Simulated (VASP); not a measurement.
# YZn (Pm-3m) in VASP: a series of runs

YZn is run at these levels: r2SCAN; tasks: single point, relaxation of cell and atoms.

All numbers are computed with VASP 6.6.1; they aren't measurements. Logs are shortened: lines on timing, memory, paths and dates and some standing lists are left out, and cuts for length are marked.

### Step 1. The cell of the first run

The structure is cubic, space group Pm-3m (No. 221). Conventional cell: a = 3.563 Å, b = 3.563 Å, c = 3.563 Å, α = 90.00°, β = 90.00°, γ = 90.00°. Y (site symmetry m-3m) has 8 Zn at 3.09 Å and 6 Y at 3.56 Å within 4.1 Å. Within 4.1 Å of Zn (site symmetry m-3m) lie 8 Y at 3.09 Å and 6 Zn at 3.56 Å.

### Step 2. Single point, r2SCAN

Input file POSCAR:

```
YZn
1.0
    3.5631496990      0.0000000000      0.0000000000
    0.0000000000      3.5631496990      0.0000000000
    0.0000000000      0.0000000000      3.5631496990
Y Zn
1 1
Direct
    0.0000000000      0.0000000000      0.0000000000
    0.5000000000      0.5000000000      0.5000000000
```

Input file INCAR.step1:

```
SYSTEM = YZn
  PREC = Accurate
  ENCUT = 520
  ISMEAR = -1
  SIGMA = 0.1
  LREAL = .False.
  LASPH = .True.
  NELM = 100
  NBANDS = 18
  GGA = PE
  ALGO = Normal
  EDIFF = 1E-4
  LWAVE = .True.
  LCHARG = .False.
```

Input file INCAR.step2:

```
SYSTEM = YZn
  PREC = Accurate
  ENCUT = 520
  EDIFF = 1E-6
  ISMEAR = -1
  SIGMA = 0.1
  LREAL = .False.
  LASPH = .True.
  NELM = 100
  ALGO = Normal
  ISIF = 2
  LWAVE = .False.
  LCHARG = .False.
  METAGGA = R2SCAN
  LMIXTAU = .True.
  NBANDS = 18
  ISTART = 1
```

Input file KPOINTS:

```
regular mesh
0
Gamma
  7 7 7
  0 0 0
```

Potentials or basis: VASP PAW PBE potentials, release 64 (Y_sv, Zn).

Started as:

```sh
$ cat potpaw_PBE.64/Y_sv/POTCAR potpaw_PBE.64/Zn/POTCAR > POTCAR
$ cp INCAR.step1 INCAR
$ mpirun -np 1 vasp_std > vasp.out
$ cp INCAR.step2 INCAR
$ mpirun -np 1 vasp_std > vasp.out
```

OUTCAR:

```text
SYSTEM = YZn
   PREC = Accurate
   ENCUT = 520
   EDIFF = 1E-6
   ISMEAR = -1
   LREAL = .False.
   LASPH = .True.
   NELM = 100
   ISIF = 2
   METAGGA = R2SCAN
   ISTART = 1

 ion  position               nearest neighbor table
   1  0.000  0.000  0.000-   2 3.09   2 3.09   2 3.09   2 3.09   2 3.09   2 3.09   2 3.09   2 3.09

   2  0.500  0.500  0.500-   1 3.09   1 3.09   1 3.09   1 3.09   1 3.09   1 3.09   1 3.09   1 3.09

  LATTYP: Found a simple cubic cell.
 ALAT       =     3.5631496990

  Lattice vectors:

 A1 = (   3.5631496990,   0.0000000000,   0.0000000000)
 A2 = (   0.0000000000,   3.5631496990,   0.0000000000)
 A3 = (   0.0000000000,   0.0000000000,   3.5631496990)

Analysis of symmetry for initial positions (statically):
=====================================================================
 Subroutine PRICEL returns:
 Original cell was already a primitive cell.

 Routine SETGRP: Setting up the symmetry group for a
 simple cubic supercell.

 Subroutine GETGRP returns: Found 48 space group operations
 (whereof 48 operations were pure point group operations)
 out of a pool of 48 trial point group operations.

The static configuration has the point symmetry O_h .

Analysis of symmetry for dynamics (positions and initial velocities):
=====================================================================
 Subroutine PRICEL returns:
 Original cell was already a primitive cell.

 Routine SETGRP: Setting up the symmetry group for a
 simple cubic supercell.

 Subroutine GETGRP returns: Found 48 space group operations
 (whereof 48 operations were pure point group operations)
 out of a pool of 48 trial point group operations.

The dynamic configuration has the point symmetry O_h .

 Subroutine INISYM returns: Found 48 space group operations
 (whereof 48 operations are pure point group operations),
 and found     1 'primitive' translations

----------------------------------------------------------------------------------------

                                     Primitive cell

  volume of cell :      45.2379

  direct lattice vectors                    reciprocal lattice vectors
     3.563149699  0.000000000  0.000000000     0.280650572  0.000000000  0.000000000
     0.000000000  3.563149699  0.000000000     0.000000000  0.280650572  0.000000000
     0.000000000  0.000000000  3.563149699     0.000000000  0.000000000  0.280650572

  length of vectors
     3.563149699  3.563149699  3.563149699     0.280650572  0.280650572  0.280650572

  position of ions in fractional coordinates (direct lattice)
     0.000000000  0.000000000  0.000000000
     0.500000000  0.500000000  0.500000000

  ion indices of the primitive-cell ions
   primitive index   ion index
                 1           1
                 2           2

----------------------------------------------------------------------------------------

 KPOINTS: regular mesh

Automatic generation of k-mesh.
 Grid dimensions read from file:
 generate k-points for:    7    7    7

 Generating k-lattice:

  Cartesian coordinates                     Fractional coordinates (reciprocal lattice)
     0.040092939  0.000000000  0.000000000     0.142857143  0.000000000  0.000000000
     0.000000000  0.040092939  0.000000000     0.000000000  0.142857143  0.000000000
     0.000000000  0.000000000  0.040092939     0.000000000  0.000000000  0.142857143

  Length of vectors
     0.040092939  0.040092939  0.040092939

  Shift w.r.t. Gamma in fractional coordinates (k-lattice)
     0.000000000  0.000000000  0.000000000

 Subroutine IBZKPT returns following result:
 ===========================================

 Found     20 irreducible k-points:

 Following reciprocal coordinates:
            Coordinates               Weight
  0.000000  0.000000  0.000000      1.000000
  0.142857  0.000000  0.000000      6.000000
  0.285714  0.000000  0.000000      6.000000
  0.428571  0.000000  0.000000      6.000000
  0.142857  0.142857  0.000000     12.000000
  0.285714  0.142857  0.000000     24.000000
[... 12 lines left out ...]
  0.428571  0.428571  0.285714     24.000000
  0.428571  0.428571  0.428571      8.000000
   k-points           NKPTS =     20   k-points in BZ     NKDIM =     20   number of bands    NBANDS=     18
   number of dos      NEDOS =    301   number of ions     NIONS =      2
   total plane-waves  NPLWV =  21952
   dimension x,y,z NGX =    28 NGY =   28 NGZ =   28
   dimension x,y,z NGXF=    56 NGYF=   56 NGZF=   56
   ions per type =               1   1
   NGX,Y,Z   is equivalent  to a cutoff of  13.06, 13.06, 13.06 a.u.
   NGXF,Y,Z  is equivalent  to a cutoff of  26.13, 26.13, 26.13 a.u.
 SYSTEM =  YZn
   PREC   = accura    normal or accurate (medium, high low for compatibility)
   ISTART =      1    job   : 0-new  1-cont  2-samecut
   ICHARG =      0    charge: 1-file 2-atom 10-const
   ISPIN  =      1    spin polarized calculation?
   LNONCOLLINEAR =      F non collinear calculations
   LSORBIT =      F    spin-orbit coupling
   LASPH  =      T    aspherical Exc in radial PAW
   ENCUT  =  520.0 eV  38.22 Ry    6.18 a.u.   6.63  6.63  6.63*2*pi/ulx,y,z
   NELM   =    100;   NELMIN=  2; NELMDL=  0     # of ELM steps
   EDIFF  = 0.1E-05   stopping-criterion for ELM
   LREAL  =      F    real-space projection
   EDIFFG = 0.1E-04   stopping-criterion for IOM
   NSW    =      0    number of steps for IOM
   IBRION =     -1    ionic relax: 0-MD 1-quasi-New 2-CG
   NFREE  =      0    steps in history (QN), initial steepest desc. (CG)
   ISIF   =      2    stress and relaxation
   ISYM   =      2    0-nonsym 1-usesym 2-fastsym
   POTIM  = 0.5000    time-step for ionic-motion
   TEBEG  =    0.0;   TEEND  =   0.0 temperature during run
   PSTRESS=    0.0 pullay stress
   NELECT =      23.0000    total number of electrons
   NUPDOWN=      -1.0000    fix difference up-down
   EMIN   =  10.00;   EMAX   =-10.00  energy-range for DOS
   EFERMI =   0.00;   METHOD = LEGACY
   ISMEAR =    -1;   SIGMA  =   0.10  broadening in eV -4-tet -1-fermi 0-gaus
   EFERMI_NEDOS =   21; number of points for ismear=-14 and -15
   IALGO  =     38    algorithm
   IMIX   =      4    mixing-type and parameters
     AMIX     =   0.40;   BMIX     =  1.00
     AMIX_MAG =   1.60;   BMIX_MAG =  1.00
  volume/ion in A,a.u.               =      22.62       152.64
  Fermi-wavevector in a.u.,A,eV,Ry     =   1.306622  2.469158 23.228705  1.707262
  Thomas-Fermi vector in A             =   2.437412
   LORBIT       =      0    0 simple, 1 ext, 2 COOP (PROOUT), +10 PAW based schemes
   METAGGA = R2SCAN    functional components
   LHFCALC =     F    Hartree Fock is set to
   AEXX    =    0.0000 exact exchange contribution
   IVDW    =     0    specifies the selected vdW correction
   LEPSILON=     F    determine dielectric tensor
   LRPA    =     F    only Hartree local field effects (RPA)
 non-spin polarized calculation
  energy-cutoff  :      520.00
  volume of cell :       45.24
 maximum number of plane-waves:      1241
 NGX is ok and might be reduce to    28
   NGX = 13   NGY = 13   NGZ = 13

 number of electron      23.0000001 magnetization

 Free energy of the ion-electron system (eV)
  ---------------------------------------------------
  ext. energy  EPLUGINS =         0.00000000
  ---------------------------------------------------
  free energy    TOTEN  =       -30.03193513 eV

  energy without entropy =      -29.98374407  energy(sigma->0) =      -30.00783960

 E-fermi :   3.2316     XC(G=0): -11.1898

 val. band max:        3.1492606277   @ k =   0.1429   0.0000   0.0000
 cond. band min:       3.2511907027   @ k =   0.1429   0.1429   0.0000
 fundamental gap:      0.1019300749
 Fermi energy:         3.2316016516

 k-point     1 :       0.0000    0.0000    0.0000
  band No.  band energies     occupation
      1     -41.0864      2.00000
      2     -20.2747      2.00000
      3     -20.2747      2.00000
      4     -20.2747      2.00000
      5      -4.2049      2.00000
      6      -4.1574      2.00000
[... 10 lines left out ...]
     17       8.1243      0.00000
     18       8.1243      0.00000

 k-point     2 :       0.1429    0.0000    0.0000
  band No.  band energies     occupation
      1     -41.0815      2.00000
      2     -20.3436      2.00000
      3     -20.2687      2.00000
      4     -20.2687      2.00000
      5      -4.1444      2.00000
      6      -4.1230      2.00000
[... 10 lines left out ...]
     17       9.6281      0.00000
     18       9.6281      0.00000

 k-point     3 :       0.2857    0.0000    0.0000
  band No.  band energies     occupation
      1     -41.0706      2.00000
      2     -20.4949      2.00000
      3     -20.2554      2.00000
      4     -20.2554      2.00000
      5      -4.1152      2.00000
      6      -4.0464      2.00000
[... 10 lines left out ...]
     17      11.3968      0.00000
     18      11.3968      0.00000

 k-point     4 :       0.4286    0.0000    0.0000
  band No.  band energies     occupation
      1     -41.0619      2.00000
      2     -20.6128      2.00000
      3     -20.2446      2.00000
      4     -20.2446      2.00000
      5      -4.0918      2.00000
      6      -3.9876      2.00000
[... 10 lines left out ...]
     17      11.3626      0.00000
     18      13.3212      0.00000

 k-point     5 :       0.1429    0.1429    0.0000
  band No.  band energies     occupation
      1     -41.0767      2.00000
      2     -20.3416      2.00000
      3     -20.3316      2.00000
      4     -20.2627      2.00000
      5      -4.1245      2.00000
      6      -4.0914      2.00000
[... 10 lines left out ...]
     17       9.1470      0.00000
     18      10.5080      0.00000

 k-point     6 :       0.2857    0.1429    0.0000
  band No.  band energies     occupation
      1     -41.0659      2.00000
      2     -20.4859      2.00000
      3     -20.3206      2.00000
      4     -20.2492      2.00000
      5      -4.0979      2.00000
      6      -4.0204      2.00000
[... 10 lines left out ...]
     17      10.1874      0.00000
     18      11.9388      0.00000

 k-point     7 :       0.4286    0.1429    0.0000
  band No.  band energies     occupation
      1     -41.0572      2.00000
      2     -20.6020      2.00000
      3     -20.3082      2.00000
      4     -20.2384      2.00000
      5      -4.0790      2.00000
      6      -4.0087      2.00000
[... 10 lines left out ...]
     17      11.3583      0.00000
     18      12.0706      0.00000

 k-point     8 :       0.2857    0.2857    0.0000
  band No.  band energies     occupation
      1     -41.0553      2.00000
      2     -20.4724      2.00000
      3     -20.4574      2.00000
      4     -20.2355      2.00000
      5      -4.0859      2.00000
      6      -4.0500      2.00000
[... 10 lines left out ...]
     17       9.5338      0.00000
     18      12.4332      0.00000
[... 145 lines left out ...]
     17       9.3449      0.00000
     18      11.7074      0.00000

 k-point    16 :       0.4286    0.4286    0.1429
  band No.  band energies     occupation
      1     -41.0339      2.00000
      2     -20.5504      2.00000
      3     -20.5478      2.00000
      4     -20.2741      2.00000
      5      -4.1202      2.00000
      6      -4.0373      2.00000
[... 10 lines left out ...]
     17       9.1765      0.00000
     18      11.1396      0.00000

 k-point    17 :       0.2857    0.2857    0.2857
  band No.  band energies     occupation
      1     -41.0403      2.00000
      2     -20.4484      2.00000
      3     -20.4327      2.00000
      4     -20.4327      2.00000
      5      -4.0498      2.00000
      6      -4.0093      2.00000
[... 10 lines left out ...]
     17      10.8408      0.00000
     18      10.8408      0.00000

 k-point    18 :       0.4286    0.2857    0.2857
  band No.  band energies     occupation
      1     -41.0319      2.00000
      2     -20.5470      2.00000
      3     -20.4267      2.00000
      4     -20.4189      2.00000
      5      -4.0787      2.00000
      6      -4.0194      2.00000
[... 10 lines left out ...]
     17       9.7699      0.00000
     18      12.2525      0.00000

 k-point    19 :       0.4286    0.4286    0.2857
  band No.  band energies     occupation
      1     -41.0237      2.00000
      2     -20.5308      2.00000
      3     -20.5288      2.00000
      4     -20.4087      2.00000
      5      -4.0811      2.00000
      6      -4.0330      2.00000
[... 10 lines left out ...]
     17       9.6745      0.00000
     18      11.3310      0.00000

 k-point    20 :       0.4286    0.4286    0.4286
  band No.  band energies     occupation
      1     -41.0154      2.00000
      2     -20.5157      2.00000
      3     -20.5134      2.00000
      4     -20.5134      2.00000
      5      -4.0547      2.00000
      6      -4.0379      2.00000
[... 10 lines left out ...]
     17      10.2563      0.00000
     18      10.2563      0.00000

------------------------ aborting loop because EDIFF is reached ----------------------------------------

  FORCE on cell =-STRESS in cart. coord.  units (eV):
  Direction    XX          YY          ZZ          XY          YZ          ZX
  --------------------------------------------------------------------------------------
  -------------------------------------------------------------------------------------
  Total        0.0141894      0.0141894      0.0141894      0.0000000     -0.0000000      0.0000000
  in kB        0.5025431      0.5025431      0.5025431      0.0000000     -0.0000000      0.0000000
  external PRESSURE =       0.5025431 kB  Pullay stress =       0.0000000 kB

 VOLUME and BASIS-vectors are now :
 -----------------------------------------------------------------------------
  energy-cutoff  :      520.00
  volume of cell :       45.24
      direct lattice vectors                 reciprocal lattice vectors
     3.563149699  0.000000000  0.000000000     0.280650572  0.000000000  0.000000000
     0.000000000  3.563149699  0.000000000     0.000000000  0.280650572  0.000000000
     0.000000000  0.000000000  3.563149699     0.000000000  0.000000000  0.280650572

 POSITION                                       TOTAL-FORCE (eV/Angst)
 -----------------------------------------------------------------------------------
      0.00000      0.00000      0.00000         0.000000      0.000000      0.000000
      1.78157      1.78157      1.78157         0.000000      0.000000      0.000000
 -----------------------------------------------------------------------------------
    total drift:                                0.000000      0.000000      0.000000

  FREE ENERGIE OF THE ION-ELECTRON SYSTEM (eV)
  ---------------------------------------------------
  free  energy   TOTEN  =       -30.0319351287 eV

  energy  without entropy=      -29.9837440688  energy(sigma->0) =      -30.00783960
```

Wall time 2.2 min (1 thread of Intel Xeon 8259CL, shared host); peak memory 0.18 GiB.

What came out:

```
Free energy            : -30.0319 eV
Pressure               : 0.1 GPa
Band gap on the k mesh : zero (an odd number of electrons rules out a gap without spin polarisation)
```

Caveat: the PAW data sets were made with another functional, which shifts forces and pressure a little.

(Part 1 of 2 ends here.)

The gap in the log of VASP goes by the Fermi energy; the results here count the filled bands.